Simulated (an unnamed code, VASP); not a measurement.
## Au (fcc): VASP beside the unnamed code

Aim: how closely do two programs agree when they are given the same cell, functional and k mesh? The cell is taken from a series of runs on this material, whose earlier steps may have relaxed, scaled, displaced or heated it; both programs get it as it stands.

Method: plane waves, with VASP 6.6.1 beside it; HSE06, in the unnamed code.

## Step 1: The starting structure

The structure is cubic, space group Fm-3m (No. 225). Conventional cell: a = 4.158 Å, b = 4.158 Å, c = 4.158 Å, α = 90.00°, β = 90.00°, γ = 90.00°. Nearest to Au lie 12 Au at 2.94 Å.

Coordinates:

```xyz
1
Lattice="0.0000 2.0791 2.0791 2.0791 0.0000 2.0791 2.0791 2.0791 0.0000" Properties=species:S:1:pos:R:3 pbc="T T T"
Au    0.0000    0.0000    0.0000
```

## Step 2: VASP: single point, HSE06

With cell and atoms fixed, the geometry can't cause a difference; cores, projectors, grids and the points listed under the comparison can.

Lines of VASP's logs that name or quote its potential files are left out.

The run reads the wave functions of an earlier VASP run, which isn't shown here.

File INCAR:

```
SYSTEM = Au
PREC = Accurate
ENCUT = 400
EDIFF = 1E-06
NELM = 100
ISMEAR = -1
SIGMA = 0.05
LREAL = .FALSE.
ALGO = Normal
LHFCALC = .TRUE.
AEXX = 0.25
GGA = PE
HFSCREEN = 0.208
LASPH = .TRUE.
NBANDS = 11
PRECFOCK = Fast
LORBIT = 11
LWAVE = .FALSE.
LCHARG = .FALSE.
KPAR = 8
ISIF = 2
```

File POSCAR:

```
Au
1.0
    0.0000000000      2.0790675416      2.0790675416
    2.0790675416      0.0000000000      2.0790675416
    2.0790675416      2.0790675416      0.0000000000
Au
1
Direct
    0.0000000000      0.0000000000      0.0000000000
```

File KPOINTS:

```
Automatic mesh
0
Gamma
9 9 9
0 0 0
```

The projector-augmented-wave data sets are Au (PBE family, release 64).

The run is started by

```
$ mpirun -np 8 vasp_std
```

Numbers of over 12 decimals in the logs are rounded to 6 here.

What it wrote:

```text
[banner, memory and clock lines left out]
running    8 mpi-ranks, on    1 nodes
 distrk:  each k-point on    1 cores,    8 groups
 distr:  one band on    1 cores,    1 groups

 POSCAR found type information on POSCAR Au
 POSCAR found :  1 types and       1 ions
|                                                                             |
|           W    W    AA    RRRRR   N    N  II  N    N   GGGG   !!!           |
|           W    W   A  A   R    R  NN   N  II  NN   N  G    G  !!!           |
|           W    W  A    A  R    R  N N  N  II  N N  N  G       !!!           |
|           W WW W  AAAAAA  RRRRR   N  N N  II  N  N N  G  GGG   !            |
|           WW  WW  A    A  R   R   N   NN  II  N   NN  G    G                |
|           W    W  A    A  R    R  N    N  II  N    N   GGGG   !!!           |
|                                                                             |
|     For optimal performance we recommend to set                             |
|       NCORE = 2 up to number-of-cores-per-socket                            |
|     NCORE specifies how many cores store one orbital (NPAR=cpu/NCORE).      |
|     This setting can greatly improve the performance of VASP for DFT.       |
|     The default, NCORE=1 might be grossly inefficient on modern             |
|     multi-core architectures or massively parallel machines. Do your        |
|     Unfortunately you need to use the default for GW and RPA                |
|     calculations (for HF NCORE is supported but not extensively tested      |
|     yet).                                                                   |
|                                                                             |

 LDA part: xc-table for (Slater+PW92), standard interpolation
 found WAVECAR, reading the header
 POSCAR, INCAR and KPOINTS ok, starting setup
 FFT: planning ... GRIDC
 FFT: planning ... GRID_SOFT
 FFT: planning ... GRID
 reading WAVECAR
 the WAVECAR file was read successfully
 initial charge from wavefunction
 entering main loop
       N       E                     dE             d eps       ncg     rms          rms(c)
DAV:   1    -0.345758089855E+01   -0.34576E+01   -0.53361E-01   785   0.425E+00    0.101E+00
DAV:   2    -0.344815142810E+01    0.94295E-02   -0.19775E-02   830   0.146E+00    0.656E-01
DAV:   3    -0.344611080940E+01    0.20406E-02   -0.99729E-03   833   0.878E-01    0.489E-01
DAV:   4    -0.344629538154E+01   -0.18457E-03   -0.92598E-04   854   0.244E-01    0.329E-01
DAV:   5    -0.344629218358E+01    0.31980E-05   -0.15017E-05   842   0.300E-02    0.194E-01
DAV:   6    -0.344628395894E+01    0.82246E-05   -0.57932E-06   800   0.240E-02    0.111E-01
DAV:   7    -0.344628227661E+01    0.16823E-05   -0.10462E-06   436   0.100E-02    0.651E-02
DAV:   8    -0.344628171245E+01    0.56416E-06   -0.55632E-08   430   0.260E-03
   1 F= -.34462817E+01 E0= -.34459583E+01  d E =-.646763E-03
```

OUTCAR, selected parts (step 2):

```text
ion  position               nearest neighbor table
   1  0.000  0.000  0.000-

  LATTYP: Found a face centered cubic cell.
 ALAT       =     4.1581350832

 Subroutine GETGRP returns: Found 48 space group operations
 (whereof 48 operations were pure point group operations)

The static configuration has the point symmetry O_h .

 Found     35 irreducible k-points:

   k-points           NKPTS =     35   k-points in BZ     NKDIM =    729   number of bands    NBANDS=     11

   dimension x,y,z NGX =    20 NGY =   20 NGZ =   20
   dimension x,y,z NGXF=    40 NGYF=   40 NGZF=   40

   ENCUT  =  400.0 eV  29.40 Ry    5.42 a.u.   4.79  4.79  4.79*2*pi/ulx,y,z

   NELECT =      11.0000    total number of electrons

 k-points in reciprocal lattice and weights: Automatic mesh
   0.00000000  0.00000000  0.00000000       0.001
   0.11111111  0.00000000  0.00000000       0.011
   0.22222222  0.00000000  0.00000000       0.011
   0.33333333  0.00000000  0.00000000       0.011
   0.44444444  0.00000000  0.00000000       0.011
   0.11111111  0.11111111  0.00000000       0.008
   0.22222222  0.11111111  0.00000000       0.033
   0.33333333  0.11111111  0.00000000       0.033
   0.44444444  0.11111111  0.00000000       0.033
[...]
-0.33333333  0.44444444  0.11111111       0.033
  -0.33333333  0.44444444  0.22222222       0.033

  exchange ACFDT corr.  =         0.00000000  see jH, gK, PRB 81, 115126

 average (electrostatic) potential at core
       1 -59.4451

 E-fermi :   8.6318

 k-point     1 :       0.0000    0.0000    0.0000
  band No.  band energies     occupation
    ...
      2       2.8332      2.00000
      3       2.8332      2.00000
      4       2.8332      2.00000
      5       4.2624      2.00000
      6       4.2624      2.00000
      7      23.9289      0.00000
      8      27.8135      0.00000
      9      27.8135      0.00000
     10      27.8135      0.00000
     11      32.4408      0.00000

 k-point     2 :       0.1111    0.0000    0.0000
  band No.  band energies     occupation
    ...
      2       2.7235      2.00000
      3       2.9695      2.00000
      4       2.9695      2.00000
      5       4.2187      2.00000
      6       4.2187      2.00000
      7      24.2744      0.00000
      8      25.5666      0.00000
      9      28.2608      0.00000
     10      28.2608      0.00000
     11      32.8121      0.00000

 k-point     3 :       0.2222    0.0000    0.0000
  band No.  band energies     occupation
    ...
      2       2.7317      2.00000
      3       3.1179      2.00000
      4       3.1179      2.00000
      5       4.3575      2.00000
      6       4.3576      2.00000
      7      21.2779      0.00000
      8      25.0175      0.00000
      9      29.0479      0.00000
     10      29.0479      0.00000
     11      30.9148      0.00000

  Total       -0.3645183     -0.3645183     -0.3645183      0.0000000      0.0000000      0.0000000
  in kB      -32.4933186    -32.4933186    -32.4933186      0.0000000      0.0000000      0.0000000
  external PRESSURE =     -32.4933186 kB  Pullay stress =       0.0000000 kB

  energy-cutoff  :      400.00
  volume of cell :       17.97
      direct lattice vectors                 reciprocal lattice vectors
     0.000000000  2.079067542  2.079067542    -0.240492427  0.240492427  0.240492427
     2.079067542  0.000000000  2.079067542     0.240492427 -0.240492427  0.240492427
     2.079067542  2.079067542  0.000000000     0.240492427  0.240492427 -0.240492427

 POSITION                                       TOTAL-FORCE (eV/Angst)
 -----------------------------------------------------------------------------------
      0.00000      0.00000      0.00000         0.000000      0.000000     -0.000000
 -----------------------------------------------------------------------------------
    total drift:                               -0.000000      0.000001      0.000000

  FREE ENERGIE OF THE ION-ELECTRON SYSTEM (eV)
  ---------------------------------------------------
  free  energy   TOTEN  =        -3.4462817124 eV

  energy  without entropy=       -3.4456349498  energy(sigma->0) =       -3.44595833

 total charge
# of ion       s       p       d       tot
------------------------------------------
    1        0.517   0.296   8.842   9.655

[... 3 further parts left out ...]
```

The k-mesh is coarse for a metal.

The run ends at a pressure of -3.25 GPa.

## Step 3: unnamed code: single point, HSE06

The unnamed code runs on its default PAW (the set named soft_2) files.

The same cell, functional, mesh and smearing now go to the unnamed code.

File input.yaml:

```yaml
crystal:
  lattice:
    - [0.0, 2.0790675416, 2.0790675416]
    - [2.0790675416, 0.0, 2.0790675416]
    - [2.0790675416, 2.0790675416, 0.0]
  atoms:
    - { symbol: Au, position: [0.0, 0.0, 0.0] }
basis:
  ecutwfc: 420
  xc_grid: 2
hamiltonian:
  xc: hse06
kpoints:
  mp_grid: { grid: [9, 9, 9] }
scf:
  occupations: { method: fermi_dirac, width: 0.05 }
  max_iter: 150
output:
  forces: true
  stress: true
checkpoint:
  write: "../hse06.run"
  compress: false
  write_wavefunctions: false
  write_every: 100000
```

The run is started by

```
$ dft run input.yaml --threads 4 --pin off --max-ram 9420MiB --backend cpu --events-out ev --progress --plain --runs-dir out
```

What it wrote:

```text
Warning: output.stress: scf.convergence.dr2_threshold = 1e-7 eV (the SCF's general default) is looser than the 1e-10 eV advised for a printed stress (1e-10 eV for each atom of the cell: 1). What an SCF threshold leaves in a stress goes as its square root, and in the free energy as the threshold itself, and one threshold admits the most on a small cell: [figures from the program's tests cut] Set scf.convergence.dr2_threshold to 1e-10 eV or tighter. The threshold is an SCF's pass mark: one that does not reach it within its budget of iterations ends unconverged, or closes short of it on a stop that the run arms, and scf.convergence.dr2_threshold's page says what that costs each kind of run
Warning: output.stress: scf.exx.energy_threshold = 1e-6 eV is looser than the 1e-8 eV advised for a stress under a hybrid functional (1e-8 eV for each atom of the cell: 1). Every SCF of the exchange loop can meet its threshold on dr2 while the loop round them stops early: no threshold on dr2 bounds what that leaves in the stress. Set scf.exx.energy_threshold to 1e-8 eV or tighter. The threshold is the loop's pass mark: a loop that does not reach it within its budget of cycles ends unconverged, and scf.exx.energy_threshold's page has the law
Engine: dft, aarch64-unknown-linux-gnu
Pseudopotentials: kind: paw
Pseudopotential: Au, paw, valence charge 19, recommended cutoff 420 eV (normal), Au.paw
Functional definition: HSE06
  parameter a = 0.25
  parameter omega = 0.11/bohr
  exchange = pbe_x - a*pbe_x_sr(omega) + a*exact_x_sr(omega)
  correlation = pbe_c
Crystal: 1 atoms, lattice volume = 17.974 Å³
Basis set: ecut = 420 eV, 339 PW (Γ), exchange–correlation on 40×40×40 points (8 copies of the dense FFT grid, shifted against one another)
Bands: 14, of which v1, the nominal top of the filled ones, is band 10 counted from 1 (9 counted from 0)
Symmetry: 48 space group operations
Space group: Fm-3m (ITA 225), of the structure as read, at distance tolerance 2.6e-5 Å
k-points: 35 of 729
Non-local potential: Au, projectors of the file, l = 0: 3, l = 1: 2, l = 2: 2, l = 3: 1
PAW form: soft (Blöchl's): semilocal exchange-correlation on the pseudo side does not see the compensation charge
PAW frozen core: Au, regenerated for the run's functional, and the local potential with it (the file was generated under x = pbe(κ = 0.804, μ = 0.219515), c = pbe(β = 0.066725))
PAW one-centre angular grid: Au, 590 points (default); XC on 64 Gauss nodes
Initial density: superposition of atomic densities (neutral atoms: chi_scale 0, normalization atom), corrected by the library's trained network
Initial wavefunctions: pseudopotential atomic-orbital guess
Functional: x = pbe(κ = 0.804, μ = 0.219515), c = pbe(β = 0.066725), warm-up for x = pbe(κ = 0.804, μ = 0.219515) + 0.25 (exact − pbe) at short range (hse, ω = 0.207870 Å⁻¹), c = pbe(β = 0.066725); HSE06 as pw.x's `hse` composes it (authors' and Libxc's form: `xc: wpbeh`)
SCF iter   1: F=—  HF=-13149.354769 eV  |F-HF|=—  |Δ(HF+E_count)|=         —  Δρ=4.76e-3  dr2=3.05e-3  ethr=1.77e-3  ⟨swp⟩=8.0  Hψ=2132  notcnv=0
preconditioner: auto → none  [insulator: Δε(μ)=0.533 eV  Ē_g=15.477 eV  σ=0.050 eV  W_gap=0.75  n_scr=8 (ndim 8)  ℏωp=29.0 eV  f_vac=0.000  D(μ)=0.06/eV (n_scr^D=0)]
iter 2 solved again at ethr=1.54e-6 eV; its pass at ethr=1.61e-5 eV (dr2=2.93e-4 eV) is discarded
SCF iter   2: F=—  HF=-13149.354080 eV  |F-HF|=—  |Δ(HF+E_count)|=   6.88e-4  Δρ=1.36e-3  dr2=2.92e-4  ethr=1.54e-6  ⟨swp⟩=2.1  Hψ=2086  notcnv=0  defer=2
SCF iter   3: F=—  HF=-13149.354036 eV  |F-HF|=—  |Δ(HF+E_count)|=   4.50e-5  Δρ=5.95e-4  dr2=1.81e-5  ethr=1.54e-6  ⟨swp⟩=3.0  Hψ=975  notcnv=0  defer=1
SCF iter   4: F=—  HF=-13149.354064 eV  |F-HF|=—  |Δ(HF+E_count)|=   2.87e-5  Δρ=4.49e-5  dr2=8.88e-8  ethr=9.51e-8  ⟨swp⟩=2.0  Hψ=1759  notcnv=0  defer=1
SCF iter   5: F=-13149.354064 eV  HF=-13149.354064 eV  |F-HF|=1.95e-10  |Δ(HF+E_count)|=   2.26e-7  Δρ=2.90e-6  dr2=6.38e-10  ethr=4.67e-10  ⟨swp⟩=3.0  Hψ=1031  notcnv=0  defer=1
SCF 1 converged in 5 iterations: F = -13149.354064 eV  dr2 = 6.38e-10
  greatest PAW one-centre occupation: 1.000 electrons in one spin orbital (limit 2), on the Au atom at site 0 (counted from 0), in its partial waves of l = 0
Initial density: handed on by an earlier stage of this run
Initial wavefunctions: those handed on with the density
Functional: x = pbe(κ = 0.804, μ = 0.219515) + 0.25 (exact − pbe) at short range (hse, ω = 0.207870 Å⁻¹), c = pbe(β = 0.066725); HSE06 as pw.x's `hse` composes it (authors' and Libxc's form: `xc: wpbeh`)
Exchange kernel: α = 0.2500, screened, ω = 0.2079 Å⁻¹, Wigner–Seitz truncation, v(0) = 1046.8696 eV·Å³, q-mesh 9×9×9, nearest image of the exchange supercell L = 26.46 Å, pair-density grid 12×12×12, without the augmentation charges, whose exchange is taken in its separable form by FFT convolution over the k-point mesh (sized by the pseudopotential files, 18×18×18 at the most), smooth part of the exact exchange by density-matrix convolution
Frozen-core exchange: fock
iter 1 solved again at ethr=1.98e-4 eV; its pass at ethr=1.00e-1 eV (dr2=3.75e-2 eV) is discarded
SCF iter   1: F=—  HF=-13152.293965 eV  |F-HF|=—  |Δ(HF+E_count)|=         —  Δρ=1.41e-2  dr2=4.00e-2  ethr=1.98e-4  ⟨swp⟩=2.8  Hψ=2004  notcnv=0
preconditioner: auto → none  [insulator: Δε(μ)=0.834 eV  Ē_g=17.486 eV  σ=0.050 eV  W_gap=0.81  n_scr=8 (ndim 8)  ℏωp=29.0 eV  f_vac=0.000  D(μ)=0.07/eV (n_scr^D=0)]
SCF iter   2: F=—  HF=-13152.281202 eV  |F-HF|=—  |Δ(HF+E_count)|=   1.28e-2  Δρ=4.86e-3  dr2=2.62e-3  ethr=1.92e-4  ⟨swp⟩=3.0  Hψ=1196  notcnv=0
SCF iter   3: F=—  HF=-13152.285119 eV  |F-HF|=—  |Δ(HF+E_count)|=   3.92e-3  Δρ=2.69e-3  dr2=7.03e-4  ethr=1.07e-5  ⟨swp⟩=3.0  Hψ=1042  notcnv=0  defer=1
SCF iter   4: F=—  HF=-13152.284956 eV  |F-HF|=—  |Δ(HF+E_count)|=   1.64e-4  Δρ=1.18e-3  dr2=9.49e-5  ethr=3.21e-6  ⟨swp⟩=2.4  Hψ=856  notcnv=0
SCF iter   5: F=—  HF=-13152.285095 eV  |F-HF|=—  |Δ(HF+E_count)|=   1.39e-4  Δρ=3.64e-4  dr2=3.06e-5  ethr=3.62e-7  ⟨swp⟩=3.0  Hψ=1069  notcnv=0
SCF iter   6: F=-13152.285086 eV  HF=-13152.285086 eV  |F-HF|=4.26e-9  |Δ(HF+E_count)|=   9.12e-6  Δρ=1.00e-5  dr2=1.28e-7  ethr=1.30e-7  ⟨swp⟩=3.0  Hψ=1022  notcnv=0
SCF 2 stopped early in 6 iterations: F = -13152.285086 eV  dr2 = 1.28e-7
  greatest PAW one-centre occupation: 1.005 electrons in one spin orbital (limit 2), on the Au atom at site 0 (counted from 0), in its partial waves of l = 0
hybrid outer 1: dexx = +5.021e-3 eV, tail = 2.31e-5 eV
Exchange kernel: α = 0.2500, screened, ω = 0.2079 Å⁻¹, Wigner–Seitz truncation, v(0) = 1046.8696 eV·Å³, q-mesh 9×9×9, nearest image of the exchange supercell L = 26.46 Å, pair-density grid 12×12×12, without the augmentation charges, whose exchange is taken in its separable form by FFT convolution over the k-point mesh (sized by the pseudopotential files, 18×18×18 at the most), smooth part of the exact exchange by density-matrix convolution
Frozen-core exchange: fock
SCF iter   1: F=—  HF=-13152.285228 eV  |F-HF|=—  |Δ(HF+E_count)|=         —  Δρ=1.70e-4  dr2=4.97e-6  ethr=6.08e-7  ⟨swp⟩=3.9  Hψ=1338  notcnv=0
preconditioner: auto → none  [insulator: Δε(μ)=0.787 eV  Ē_g=17.384 eV  σ=0.050 eV  W_gap=0.79  n_scr=8 (ndim 8)  ℏωp=29.0 eV  f_vac=0.000  D(μ)=0.07/eV (n_scr^D=0)]
SCF iter   2: F=—  HF=-13152.285227 eV  |F-HF|=—  |Δ(HF+E_count)|=   1.37e-6  Δρ=2.10e-5  dr2=3.72e-8  ethr=2.46e-8  ⟨swp⟩=3.0  Hψ=1005  notcnv=0
SCF iter   3: F=—  HF=-13152.285227 eV  |F-HF|=—  |Δ(HF+E_count)|=   1.67e-7  Δρ=1.60e-5  dr2=4.09e-8  ethr=8.12e-11  ⟨swp⟩=3.3  Hψ=1342  notcnv=0  defer=2
SCF iter   4: F=-13152.285227 eV  HF=-13152.285227 eV  |F-HF|=2.55e-11  |Δ(HF+E_count)|=   1.44e-8  Δρ=6.01e-7  dr2=2.23e-10  ethr=8.12e-11  ⟨swp⟩=3.0  Hψ=1174  notcnv=0
SCF 3 converged in 4 iterations: F = -13152.285227 eV  dr2 = 2.23e-10
  Residual-converged pass: ⟨swp⟩=2.0  Hψ=687  notcnv=0  max |occ|·‖R‖ = 2.1e-6 eV (tolerance 2.4e-6 eV)  dr2=2.23e-10  dr2_onsite=5.98e-12  max |Δocc| = 2.1e-13
hybrid outer 2: dexx = +2.801e-7 eV, tail = 1.02e-8 eV, Δε = 3.47e-3 eV (about 7.69e-5 eV left of the loop's levels)
hybrid SCF converged: 2 outer / 10 inner (+5 warm-up), last move |dexx| = 2.80e-7 eV, tail = 1.02e-8 eV
Stability not checked: this state was not tested for a lower state beside it, because the functional holds exact exchange (a hybrid, or Hartree-Fock), whose exchange loop this test does not read (fock_operator; see scf.lower_state_search)
Free energy (F): -13152.285227 eV
Frozen-core exchange: fock
Harris-Foulkes:  -13152.285227 eV  (|F-HF|=2.55e-11)
Internal energy: -13152.284613 eV  (E = F + TS)
E sigma→0 (E₀):  -13152.284920 eV
Entropy (-TS):   -0.000615 eV (-0.615 meV/atom)
Fermi energy:    19.238714 eV
--- Per-component energies (eV) ---
  E_band       = -274.292999
  E_kinetic    = 604.991350
  E_local      = -1787.948144  (includes V_loc(G=0)·N_el)
  E_nonlocal   = 76.388243
  E_hartree    = 759.318915
  E_xc         = -181.508174
  E_vxc        = -217.324418  (∫ρ·V_xc dr)
  E_exx        = -70.984315  (= α·E_x^exact, valence–valence)
  E_paw        = -9684.767512  (= ΣΔE_a)
  E_vpaw       = -327.070990  (= ΣTr[D̂ρ^β])
  E_aug_tail   = 0.001396  (compensation charges beyond the density's cutoff)
  E_ewald      = -2865.871328
  E_core_change = -1.905042  (= ΣΔE_core)
  E_smearing   = -0.000615  (= −TS)
  E_closure    = 0.000000  (closes the sum)
  Σ components = -13152.285227   (vs F -13152.285227, Δ=-1.82e-12)
--- Forces (eV/Å), atoms counted from 1 ---
  atom   1  Au    -0.00000000     0.00000000     0.00000000
  max |Σ_I F_I| component: 4.93e-32 eV/Å
--- Stress (GPa, compression-positive) ---
       -3.317013      -0.000000       0.000000
       -0.000000      -3.317013      -0.000000
        0.000000      -0.000000      -3.317013
  P = ⅓ Tr σ = -3.3170 GPa (-33.170 kbar)
--- Band table (eV; the first three rows and the last of 35) ---
  k-point 0: bands = [... 6 lower, 13.4372, 13.4372, 14.8814, 14.8814, 34.3487, 38.2639]
  k-point 1: bands = [... 6 lower, 13.5747, 13.5747, 14.8369, 14.8369, 34.7164, 36.0651]
  k-point 2: bands = [... 6 lower, 13.7244, 13.7244, 14.9761, 14.9761, 31.8671, 35.4572]
  k-point 34: bands = [... 6 lower, 13.3208, 14.9292, 16.3650, 22.9633, 25.9612, 26.7174]
  guard bands above this table: 2 of the run's 14 bands. The solve was not asked for them (output.publish_guard_bands: true or output.eigenvalues: true publishes all)
```

Elapsed: 45 s, on 4 threads of Arm Neoverse V2, overloaded host; peak memory 1.3 GiB.

The column dr2 measures how far the density is from self-consistency, as an energy; F and HF (Harris–Foulkes) agree once it is small.

The run ends at a pressure of -3.32 GPa.

## Step 4: Comparison

Known differences besides the potentials themselves: exact exchange at q = 0 is treated differently, which shows on coarse meshes; VASP keeps PBE cores, the unnamed code makes them for the functional; the data sets hold 19 valence electrons in the unnamed code (on its default PAW (the set named soft_2) files) and 11 in VASP; the cutoff is 420 eV in the unnamed code and 400 eV in VASP; VASP takes a coarser grid for exact exchange (PRECFOCK = Fast). Total energies have different zeros and are not compared.

The two programs side by side:

| quantity | unnamed code | VASP | difference |
| --- | --- | --- | --- |
| pressure (GPa) | -3.32 | -3.25 | -0.07 |

## Step 5: What came out

* difference in pressure (single point, HSE06): -0.068 GPa

The difference in pressure is -0.068 GPa (single point, HSE06), within the 1 GPa picked in this series as the mark of a large difference. The data sets hold unlike numbers of valence electrons (19 in the unnamed code and 11 in VASP), so part of the differences may come from the potentials. Such differences can come from data sets, numerical settings and the points named under the comparisons, not from the functional's error against experiment.

[Lines on the potential files, build, host, timing and source positions are cut from VASP's logs without a mark.]

[Logs are printed without paths, hosts, clocks, repeated set-up lines and the standing remarks that a program may print on its own settings, such as how far it seeks lower states.]

[Hosts, paths, dates, database ids (printed as entryN), source tags and the programs' standing remarks are cut or masked in the printed files.]

[VASP runs that did not converge can be left out without a line of their own.]
